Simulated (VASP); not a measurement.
# HfGeS (P4/nmm) in VASP: a series of runs

HfGeS is run at these levels: PBEsol; tasks: single point.

All numbers are computed with VASP 6.6.1; they aren't measurements. Logs are shortened: lines on timing, memory, paths and dates and some standing lists are left out, and cuts for length are marked.

**1. The cell of the first run**

Symmetry: P4/nmm, No. 129, tetragonal system. Conventional cell: a = 3.549 Å, b = 3.549 Å, c = 7.820 Å, α = 90.00°, β = 90.00°, γ = 90.00°. Within 3.6 Å of Hf (site symmetry 4mm) lie 5 S at 2.64 to 2.68 Å and 4 Ge at 2.79 Å and 4 Hf at 3.55 Å. Ge (site symmetry -4m2) has 4 Ge at 2.51 Å and 4 Hf at 2.79 Å within 3.3 Å. Within 3.6 Å of S (site symmetry 4mm) lie 5 Hf at 2.64 to 2.68 Å and 8 S at 3.12 to 3.55 Å and 4 Ge at 3.47 Å.

**2. Single point, PBEsol (equal strain along all axes, cell held: -1.0 %, then relaxed in part)**

Input file INCAR:

```
SYSTEM = HfGeS
PREC     = Accurate       ! precision mode
ENCUT    = 520            ! plane-wave cutoff, eV
EDIFF    = 1E-6           ! SCF threshold, eV
ISMEAR   = 0              ! smearing method
SIGMA    = 0.1            ! smearing width, eV
LREAL    = .FALSE.        ! projectors in reciprocal space
LASPH    = .TRUE.         ! aspherical terms in the spheres
NELM     = 100            ! most SCF steps
ALGO     = Normal         ! electronic algorithm
ISIF     = 2              ! what is computed and relaxed
LWAVE    = .FALSE.        ! write WAVECAR
LCHARG   = .TRUE.         ! write CHGCAR
GGA      = PS             ! functional
LELF     = .TRUE.         ! ELF
LVHAR    = .TRUE.       
NBANDS   = 39             ! bands
```

Input file KPOINTS:

```
regular mesh
0
G
  10 10 6
  0 0 0
```

Input file POSCAR:

```
HfGeS
1.0
    3.5489601698      0.0000000000      0.0000000000
    0.0000000000      3.5489601698      0.0000000000
    0.0000000000      0.0000000000      7.8198643784
Hf Ge S
2 2 2
Direct
    0.0000000000      0.5000000000      0.2758801902
    0.5000000000      0.0000000000      0.7241198098
    0.0000000000      0.0000000000      0.0000000000
    0.5000000000      0.5000000000      0.0000000000
    0.0000000000      0.5000000000      0.6186315297
    0.5000000000      0.0000000000      0.3813684703
```

Potentials or basis: VASP PAW PBE potentials, release 64 (Hf_pv, Ge_d, S).

Run with:

```
> cat potpaw_PBE.64/Hf_pv/POTCAR potpaw_PBE.64/Ge_d/POTCAR potpaw_PBE.64/S/POTCAR > POTCAR
> mpirun -np 1 vasp_std > vasp.out
```

OUTCAR:

```text
SYSTEM = HfGeS
   PREC = Accurate
   ENCUT = 520
   EDIFF = 1E-6
   ISMEAR = 0
   LREAL = .FALSE.
   LASPH = .TRUE.
   NELM = 100
   ISIF = 2
   GGA = PS

 ion  position               nearest neighbor table
   1  0.000  0.500  0.276-   6 2.64   6 2.64   6 2.64   6 2.64   5 2.68   3 2.79   4 2.79   4 2.79
                             3 2.79
   2  0.500  0.000  0.724-   5 2.64   5 2.64   5 2.64   5 2.64   6 2.68   3 2.79   3 2.79   4 2.79
                             4 2.79
   3  0.000  0.000  0.000-   4 2.51   4 2.51   4 2.51   4 2.51   2 2.79   2 2.79   1 2.79   1 2.79

   4  0.500  0.500  0.000-   3 2.51   3 2.51   3 2.51   3 2.51   2 2.79   1 2.79   1 2.79   2 2.79

   5  0.000  0.500  0.619-   2 2.64   2 2.64   2 2.64   2 2.64   1 2.68
   6  0.500  0.000  0.381-   1 2.64   1 2.64   1 2.64   1 2.64   2 2.68

  LATTYP: Found a simple tetragonal cell.
 ALAT       =     3.5489601698
 C/A-ratio  =     2.2034241029

  Lattice vectors:

 A1 = (   3.5489601698,   0.0000000000,   0.0000000000)
 A2 = (   0.0000000000,   3.5489601698,   0.0000000000)
 A3 = (   0.0000000000,   0.0000000000,   7.8198643784)

Analysis of symmetry for initial positions (statically):
=====================================================================
 Subroutine PRICEL returns:
 Original cell was already a primitive cell.

 Routine SETGRP: Setting up the symmetry group for a
 simple tetragonal supercell.

 Subroutine GETGRP returns: Found 16 space group operations
 (whereof  8 operations were pure point group operations)
 out of a pool of 16 trial point group operations.

The static configuration has the point symmetry D_2d.
 The point group associated with its full space group is D_4h.

Analysis of symmetry for dynamics (positions and initial velocities):
=====================================================================
 Subroutine PRICEL returns:
 Original cell was already a primitive cell.

 Routine SETGRP: Setting up the symmetry group for a
 simple tetragonal supercell.

 Subroutine GETGRP returns: Found 16 space group operations
 (whereof  8 operations were pure point group operations)
 out of a pool of 16 trial point group operations.

The dynamic configuration has the point symmetry D_2d.
 The point group associated with its full space group is D_4h.

 Subroutine INISYM returns: Found 16 space group operations
 (whereof  8 operations are pure point group operations),
 and found     1 'primitive' translations

----------------------------------------------------------------------------------------

                                     Primitive cell

  volume of cell :      98.4921

  direct lattice vectors                    reciprocal lattice vectors
     3.548960170  0.000000000  0.000000000     0.281772675  0.000000000  0.000000000
     0.000000000  3.548960170  0.000000000     0.000000000  0.281772675  0.000000000
     0.000000000  0.000000000  7.819864378     0.000000000  0.000000000  0.127879456

  length of vectors
     3.548960170  3.548960170  7.819864378     0.281772675  0.281772675  0.127879456

  position of ions in fractional coordinates (direct lattice)
     0.000000000  0.500000000  0.275880190
     0.500000000  0.000000000  0.724119810
     0.000000000  0.000000000  0.000000000
     0.500000000  0.500000000  0.000000000
     0.000000000  0.500000000  0.618631530
     0.500000000  0.000000000  0.381368470

  ion indices of the primitive-cell ions
   primitive index   ion index
                 1           1
                 2           2
                 3           3
                 4           4
                 5           5
                 6           6

----------------------------------------------------------------------------------------

 KPOINTS: regular mesh

Automatic generation of k-mesh.
 Grid dimensions read from file:
 generate k-points for:   10   10    6

 Generating k-lattice:

  Cartesian coordinates                     Fractional coordinates (reciprocal lattice)
     0.028177267  0.000000000  0.000000000     0.100000000  0.000000000  0.000000000
     0.000000000  0.028177267  0.000000000     0.000000000  0.100000000  0.000000000
     0.000000000  0.000000000  0.021313243     0.000000000  0.000000000  0.166666667

  Length of vectors
     0.028177267  0.028177267  0.021313243

  Shift w.r.t. Gamma in fractional coordinates (k-lattice)
     0.000000000  0.000000000  0.000000000

 Subroutine IBZKPT returns following result:
 ===========================================

 Found     84 irreducible k-points:

 Following reciprocal coordinates:
            Coordinates               Weight
  0.000000  0.000000  0.000000      1.000000
  0.100000  0.000000  0.000000      4.000000
  0.200000  0.000000  0.000000      4.000000
  0.300000  0.000000  0.000000      4.000000
  0.400000  0.000000  0.000000      4.000000
  0.500000  0.000000  0.000000      2.000000
[... 16 lines left out ...]
  0.100000  0.000000  0.166667      8.000000
  0.200000  0.000000  0.166667      8.000000
 [... further k-points ...]
   k-points           NKPTS =     84   k-points in BZ     NKDIM =     84   number of bands    NBANDS=     39
   number of dos      NEDOS =    301   number of ions     NIONS =      6
   total plane-waves  NPLWV =  47040
   dimension x,y,z NGX =    28 NGY =   28 NGZ =   60
   dimension x,y,z NGXF=    56 NGYF=   56 NGZF=  120
   ions per type =               2   2   2
   NGX,Y,Z   is equivalent  to a cutoff of  13.12, 13.12, 12.76 a.u.
   NGXF,Y,Z  is equivalent  to a cutoff of  26.23, 26.23, 25.51 a.u.
 SYSTEM =  HfGeS
   PREC   = accura    normal or accurate (medium, high low for compatibility)
   ISTART =      0    job   : 0-new  1-cont  2-samecut
   ICHARG =      2    charge: 1-file 2-atom 10-const
   ISPIN  =      1    spin polarized calculation?
   LNONCOLLINEAR =      F non collinear calculations
   LSORBIT =      F    spin-orbit coupling
   LASPH  =      T    aspherical Exc in radial PAW
   ENCUT  =  520.0 eV  38.22 Ry    6.18 a.u.   6.60  6.60 14.54*2*pi/ulx,y,z
   NELM   =    100;   NELMIN=  2; NELMDL= -5     # of ELM steps
   EDIFF  = 0.1E-05   stopping-criterion for ELM
   LREAL  =      F    real-space projection
[... 7 lines left out ...]
   TEBEG  =    0.0;   TEEND  =   0.0 temperature during run
   PSTRESS=    0.0 pullay stress
   NELECT =      60.0000    total number of electrons
   NUPDOWN=      -1.0000    fix difference up-down
   EMIN   =  10.00;   EMAX   =-10.00  energy-range for DOS
   EFERMI =   0.00;   METHOD = LEGACY
   ISMEAR =     0;   SIGMA  =   0.10  broadening in eV -4-tet -1-fermi 0-gaus
   EFERMI_NEDOS =   21; number of points for ismear=-14 and -15
   IALGO  =     38    algorithm
   IMIX   =      4    mixing-type and parameters
     AMIX     =   0.40;   BMIX     =  1.00
     AMIX_MAG =   1.60;   BMIX_MAG =  1.00
  volume/ion in A,a.u.               =      16.42       110.78
  Fermi-wavevector in a.u.,A,eV,Ry     =   1.387793  2.622549 26.204412  1.925970
  Thomas-Fermi vector in A             =   2.511981
   LORBIT       =      0    0 simple, 1 ext, 2 COOP (PROOUT), +10 PAW based schemes
   GGA     = PS    functional components
   LHFCALC =     F    Hartree Fock is set to
   AEXX    =    0.0000 exact exchange contribution
   IVDW    =     0    specifies the selected vdW correction
   LEPSILON=     F    determine dielectric tensor
   LRPA    =     F    only Hartree local field effects (RPA)
 non-spin polarized calculation
 Gauss-broadening in eV      SIGMA  =   0.10
  energy-cutoff  :      520.00
  volume of cell :       98.49
 maximum number of plane-waves:      2677
 NGX is ok and might be reduce to    28
   NGX = 13   NGY = 13   NGZ = 29

 number of electron      59.9999983 magnetization

 Free energy of the ion-electron system (eV)
  ---------------------------------------------------
  ext. energy  EPLUGINS =         0.00000000
  ---------------------------------------------------
  free energy    TOTEN  =       -46.63104361 eV

  energy without entropy =      -46.62452403  energy(sigma->0) =      -46.62778382

 E-fermi :   8.4086     XC(G=0): -11.9916

 val. band max:        8.3840987841   @ k =   0.2000   0.2000   0.1667
 cond. band min:       8.4650498429   @ k =   0.2000   0.0000   0.5000
 fundamental gap:      0.0809510589
 Fermi energy:         8.4086376099

 k-point     1 :       0.0000    0.0000    0.0000
  band No.  band energies     occupation
      1     -23.2992      2.00000
      2     -23.2529      2.00000
      3     -23.2217      2.00000
      4     -23.2217      2.00000
      5     -23.2173      2.00000
      6     -23.2173      2.00000
[... 31 lines left out ...]
     38      12.3553      0.00000
     39      12.5331      0.00000

 k-point     2 :       0.1000    0.0000    0.0000
  band No.  band energies     occupation
      1     -23.2966      2.00000
      2     -23.2522      2.00000
      3     -23.2384      2.00000
      4     -23.2339      2.00000
      5     -23.2199      2.00000
      6     -23.2157      2.00000
[... 31 lines left out ...]
     38      11.5705      0.00000
     39      12.6831      0.00000

 k-point     3 :       0.2000    0.0000    0.0000
  band No.  band energies     occupation
      1     -23.2936      2.00000
      2     -23.2821      2.00000
      3     -23.2728      2.00000
      4     -23.2502      2.00000
      5     -23.2151      2.00000
      6     -23.2115      2.00000
[... 31 lines left out ...]
     38      11.9170      0.00000
     39      12.9305      0.00000

 k-point     4 :       0.3000    0.0000    0.0000
  band No.  band energies     occupation
      1     -23.3352      2.00000
      2     -23.3350      2.00000
      3     -23.2742      2.00000
      4     -23.2491      2.00000
      5     -23.2091      2.00000
      6     -23.2065      2.00000
[... 31 lines left out ...]
     38      11.6875      0.00000
     39      12.3733      0.00000
[... 754 lines left out ...]
     38      12.3027      0.00000
     39      12.4315      0.00000

 k-point    23 :       0.1000    0.0000    0.1667
  band No.  band energies     occupation
      1     -23.2948      2.00000
      2     -23.2542      2.00000
      3     -23.2385      2.00000
      4     -23.2336      2.00000
      5     -23.2201      2.00000
      6     -23.2155      2.00000
[... 31 lines left out ...]
     38      11.6670      0.00000
     39      12.5597      0.00000

 k-point    24 :       0.2000    0.0000    0.1667
  band No.  band energies     occupation
      1     -23.2930      2.00000
      2     -23.2825      2.00000
      3     -23.2718      2.00000
      4     -23.2515      2.00000
      5     -23.2153      2.00000
      6     -23.2114      2.00000
[... 31 lines left out ...]
     38      11.9925      0.00000
     39      12.6523      0.00000

 [... further k-points ...]

------------------------ aborting loop because EDIFF is reached ----------------------------------------

  FORCE on cell =-STRESS in cart. coord.  units (eV):
  Direction    XX          YY          ZZ          XY          YZ          ZX
  --------------------------------------------------------------------------------------
  -------------------------------------------------------------------------------------
  Total        2.4286716      2.4286716      2.5017814      0.0000000      0.0000000     -0.0000000
  in kB       39.5073506     39.5073506     40.6966316      0.0000000      0.0000000     -0.0000000
  external PRESSURE =      39.9037776 kB  Pullay stress =       0.0000000 kB

 VOLUME and BASIS-vectors are now :
 -----------------------------------------------------------------------------
  energy-cutoff  :      520.00
  volume of cell :       98.49
      direct lattice vectors                 reciprocal lattice vectors
     3.548960170  0.000000000  0.000000000     0.281772675  0.000000000  0.000000000
     0.000000000  3.548960170  0.000000000     0.000000000  0.281772675  0.000000000
     0.000000000  0.000000000  7.819864378     0.000000000  0.000000000  0.127879456

 POSITION                                       TOTAL-FORCE (eV/Angst)
 -----------------------------------------------------------------------------------
      0.00000      1.77448      2.15735         0.000000      0.000000      0.015036
      1.77448      0.00000      5.66252        -0.000000     -0.000000     -0.015036
      0.00000      0.00000      0.00000         0.000000     -0.000000      0.000000
      1.77448      1.77448      0.00000        -0.000000      0.000000      0.000000
      0.00000      1.77448      4.83761        -0.000000     -0.000000      0.021609
      1.77448      0.00000      2.98225        -0.000000      0.000000     -0.021609
 -----------------------------------------------------------------------------------
    total drift:                                0.000000      0.000000     -0.000000

  FREE ENERGIE OF THE ION-ELECTRON SYSTEM (eV)
  ---------------------------------------------------
  free  energy   TOTEN  =       -46.6310436121 eV

  energy  without entropy=      -46.6245240297  energy(sigma->0) =      -46.62778382
```

Run time: 2.6 min. Hardware: 1 thread of AMD EPYC 9R45 (Zen 5), shared host; peak memory 0.38 GiB.

Results:

| Property | Result |
| --- | --- |
| Free energy | -46.6310 eV |
| Pressure | 4.0 GPa |
| Largest force | 0.022 eV/Å |
| Band gap on the k mesh | zero (bands 30 and 31 overlap by 0.66 eV) |

Forces in eV/Å, atoms in the order of the input:
```
Hf   0.000  0.000  0.015
Hf   0.000  0.000 -0.015
Ge   0.000  0.000  0.000
Ge   0.000  0.000  0.000
S    0.000  0.000  0.022
S    0.000  0.000 -0.022
```

Levels at points of the mesh, in eV from the Fermi level:
```csv
k point,band 27,band 28,band 29,band 30,band 31,band 32,band 33,band 34
"(0.00, 0.00, 0.00)",-2.67,-2.58,-2.58,-1.50,-0.39,0.33,1.11,1.35
"(0.50, 0.00, 0.00)",-2.22,-2.22,-0.72,-0.72,0.63,0.63,1.71,1.71
"(0.50, 0.50, 0.00)",-4.35,-4.35,-2.72,-2.72,2.76,2.76,2.86,2.86
"(0.00, 0.00, 0.50)",-3.21,-3.07,-2.57,-2.57,0.26,1.14,1.20,1.39
"(0.50, 0.00, 0.50)",-2.42,-2.42,-0.37,-0.37,0.80,0.80,1.70,1.70
"(0.50, 0.50, 0.50)",-4.27,-4.27,-2.85,-2.85,1.30,1.30,2.88,2.88
```

Caveat: the cell differs from its parent crystal (equal strain along all axes, cell held: -1.0 %, then relaxed in part); the cell stands under pressure; the PAW data sets were made with another functional, which shifts forces and pressure a little; spin-orbit coupling is left out, which moves the levels of the heavy elements.

[end of part 1 of 2]

The gap in the log of VASP goes by the Fermi energy; the results here count the filled bands.